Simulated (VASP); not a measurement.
# NbRu (Pm-3m) in VASP: a series of runs, part 2 of 3

VASP 6.6.1. Earlier steps stand in the parts before.

**3. Relaxation of cell and atoms, PBEsol**

This run uses another cell than the first one, of 15.51 Å³/atom.

Input file INCAR:

```
PREC = Accurate
ENCUT = 600
EDIFF = 1E-6
ISMEAR = 0
SIGMA = 0.1
LREAL = F
LASPH = T
NELM = 100
ALGO = Normal
ISIF = 3
LWAVE = F
LCHARG = F
GGA = PS
IBRION = 2
NSW = 100
EDIFFG = -0.005
```

Input file KPOINTS:

```
regular mesh
0
Gamma
  14 14 14
```

Input file POSCAR:

```
NbRu
1.0
    3.1422975654      0.0000000000      0.0000000000
    0.0000000000      3.1422975654      0.0000000000
    0.0000000000      0.0000000000      3.1422975654
Nb Ru
1 1
Direct
    0.0000000000      0.0000000000      0.0000000000
    0.5000000000      0.5000000000      0.5000000000
```

Potentials or basis: VASP PAW PBE potentials, release 64 (Nb_sv, Ru_pv).

The run is started by

```bash
cat potpaw_PBE.64/Nb_sv/POTCAR potpaw_PBE.64/Ru_pv/POTCAR > POTCAR
mpirun -np 1 vasp_std > vasp.out
```

OUTCAR:

```text
PREC = Accurate
   ENCUT = 600
   EDIFF = 1E-6
   ISMEAR = 0
   LREAL = F
   LASPH = T
   NELM = 100
   ISIF = 3
   GGA = PS
   IBRION = 2
   NSW = 100
   EDIFFG = -0.005

 ion  position               nearest neighbor table
   1  0.000  0.000  0.000-   2 2.72   2 2.72   2 2.72   2 2.72   2 2.72   2 2.72   2 2.72   2 2.72

   2  0.500  0.500  0.500-   1 2.72   1 2.72   1 2.72   1 2.72   1 2.72   1 2.72   1 2.72   1 2.72

  LATTYP: Found a simple cubic cell.
 ALAT       =     3.1422975654

  Lattice vectors:

 A1 = (   3.1422975654,   0.0000000000,   0.0000000000)
 A2 = (   0.0000000000,   3.1422975654,   0.0000000000)
 A3 = (   0.0000000000,   0.0000000000,   3.1422975654)

Analysis of symmetry for initial positions (statically):
=====================================================================
 Subroutine PRICEL returns:
 Original cell was already a primitive cell.

 Routine SETGRP: Setting up the symmetry group for a
 simple cubic supercell.

 Subroutine GETGRP returns: Found 48 space group operations
 (whereof 48 operations were pure point group operations)
 out of a pool of 48 trial point group operations.

The static configuration has the point symmetry O_h .

Analysis of symmetry for dynamics (positions and initial velocities):
=====================================================================
 Subroutine PRICEL returns:
 Original cell was already a primitive cell.

 Routine SETGRP: Setting up the symmetry group for a
 simple cubic supercell.

 Subroutine GETGRP returns: Found 48 space group operations
 (whereof 48 operations were pure point group operations)
 out of a pool of 48 trial point group operations.

The dynamic configuration has the point symmetry O_h .

 Subroutine INISYM returns: Found 48 space group operations
 (whereof 48 operations are pure point group operations),
 and found     1 'primitive' translations

[... 122 lines left out ...]
   IVDW    =     0    specifies the selected vdW correction
   LEPSILON=     F    determine dielectric tensor
   LRPA    =     F    only Hartree local field effects (RPA)
 conjugate gradient relaxation of ions
 non-spin polarized calculation
 Gauss-broadening in eV      SIGMA  =   0.10
  energy-cutoff  :      600.00
  volume of cell :       31.03
 maximum number of plane-waves:      1064
 NGX is ok and might be reduce to    28
   NGX = 13   NGY = 13   NGZ = 13

--------------------------------------- Ionic step        1  -------------------------------------------

 number of electron      26.9999997 magnetization

 Free energy of the ion-electron system (eV)
  ---------------------------------------------------
  ext. energy  EPLUGINS =         0.00000000
  ---------------------------------------------------
  free energy    TOTEN  =       -21.42966064 eV

  energy without entropy =      -21.41293014  energy(sigma->0) =      -21.42129539

------------------------ aborting loop because EDIFF is reached ----------------------------------------

  FORCE on cell =-STRESS in cart. coord.  units (eV):
  Direction    XX          YY          ZZ          XY          YZ          ZX
  --------------------------------------------------------------------------------------
  -------------------------------------------------------------------------------------
  Total       -0.1979247     -0.1979247     -0.1979247     -0.0000000      0.0000000     -0.0000000
  in kB      -10.2204201    -10.2204201    -10.2204201     -0.0000000      0.0000000     -0.0000000
  external PRESSURE =     -10.2204201 kB  Pullay stress =       0.0000000 kB
[... 59 lines left out ...]
--------------------------------------- Ionic step        3  -------------------------------------------

 number of electron      26.9999997 magnetization

 Free energy of the ion-electron system (eV)
  ---------------------------------------------------
  ext. energy  EPLUGINS =         0.00000000
  ---------------------------------------------------
  free energy    TOTEN  =       -21.43005988 eV

  energy without entropy =      -21.41347808  energy(sigma->0) =      -21.42176898

 E-fermi :  12.9007     XC(G=0): -13.4792

 val. band max:       12.8975109929   @ k =   0.4286   0.4286   0.3571
 cond. band min:      12.9036226044   @ k =   0.3571   0.2857   0.0714
 fundamental gap:      0.0061116115
 Fermi energy:        12.9007088965

 k-point     1 :       0.0000    0.0000    0.0000
  band No.  band energies     occupation
      1     -42.5519      2.00000
      2     -30.2032      2.00000
      3     -30.2032      2.00000
      4     -30.2032      2.00000
      5     -18.4291      2.00000
      6     -18.4291      2.00000
[... 457 lines left out ...]
      4     -30.1836      2.00000
      5     -18.7708      2.00000
      6     -18.5709      2.00000
[... 9 lines left out ...]
     16      14.1753      0.00000
     17      14.3616      0.00000

 [... further k-points ...]

------------------------ aborting loop because EDIFF is reached ----------------------------------------

  FORCE on cell =-STRESS in cart. coord.  units (eV):
  Direction    XX          YY          ZZ          XY          YZ          ZX
  --------------------------------------------------------------------------------------
  -------------------------------------------------------------------------------------
  Total        0.0009049      0.0009049      0.0009049      0.0000000      0.0000000      0.0000000
  in kB        0.0469170      0.0469170      0.0469170      0.0000000      0.0000000      0.0000000
  external PRESSURE =       0.0469170 kB  Pullay stress =       0.0000000 kB
[... 17 lines left out ...]
  FREE ENERGIE OF THE ION-ELECTRON SYSTEM (eV)
  ---------------------------------------------------
  free  energy   TOTEN  =       -21.4300598805 eV

  energy  without entropy=      -21.4134780818  energy(sigma->0) =      -21.42176898

 reached required accuracy - stopping structural energy minimisation
```

OSZICAR:

```text
N       E                     dE             d eps       ncg     rms          rms(c)
DAV:   1     0.326956243317E+03    0.32696E+03   -0.17551E+04  4080   0.187E+03
DAV:   2    -0.103062985798E+02   -0.33726E+03   -0.33407E+03  4948   0.615E+02
DAV:   3    -0.221826739156E+02   -0.11876E+02   -0.11647E+02  6280   0.104E+02
[... 27 lines left out ...]
DAV:   5    -0.214297542021E+02   -0.18602E-03   -0.15580E-03  5640   0.373E-01    0.969E-02
DAV:   6    -0.214300445649E+02   -0.29036E-03   -0.71863E-04  7342   0.167E-01    0.551E-02
DAV:   7    -0.214300614529E+02   -0.16888E-04   -0.49648E-05  4862   0.645E-02    0.139E-02
DAV:   8    -0.214300600633E+02    0.13896E-05   -0.10165E-05  5758   0.255E-02    0.231E-03
DAV:   9    -0.214300598805E+02    0.18279E-06   -0.24529E-07  2150   0.632E-03
   3 F= -.21430060E+02 E0= -.21421769E+02  d E =-.399245E-03
```

Wall time 1.8 min (1 thread of AMD EPYC 9R45 (Zen 5), shared host); peak memory 0.2 GiB.

Results:

```yaml
Free_energy: -21.4301 eV
Relaxed_volume: 15.45 Å³/atom
Relaxed_cell: a = 3.138 Å, b = 3.138 Å, c = 3.138 Å, α = 90.00°, β = 90.00°, γ = 90.00°
Space_group_after_relaxing_to_0.1_Å: Pm-3m (No. 221)
Energy_gained_by_relaxing: 0.2 meV/atom
Ionic_steps: 3
Pressure_after_relaxing: 0.0 GPa
Band_gap_on_the_k_mesh: zero (an odd number of electrons rules out a gap without spin polarisation)
```

Step by step:
| step | energy change (eV) | largest force (eV/Å) | pressure (GPa) | volume (Å³) |
| --- | --- | --- | --- | --- |
| 1 | 0.0000 | 0.0000 | -1.02 | 31.03 |
| 2 | 0.0022 | 0.0000 | 2.71 | 30.58 |
| 3 | -0.0004 | 0.0000 | 0.00 | 30.90 |

Final structure:
```cif
data_structure
_symmetry_space_group_name_H-M 'P 1'
_symmetry_Int_Tables_number 1
_cell_length_a 3.1381
_cell_length_b 3.1381
_cell_length_c 3.1381
_cell_angle_alpha 90.000
_cell_angle_beta 90.000
_cell_angle_gamma 90.000
_cell_volume 30.90
loop_
_atom_site_label
_atom_site_type_symbol
_atom_site_fract_x
_atom_site_fract_y
_atom_site_fract_z
_atom_site_occupancy
Nb1 Nb 0.00000 0.00000 0.00000 1
Ru1 Ru 0.50000 0.50000 0.50000 1
```

Caveat: the PAW data sets were made with another functional, which shifts forces and pressure a little.

[end of part 2 of 3]
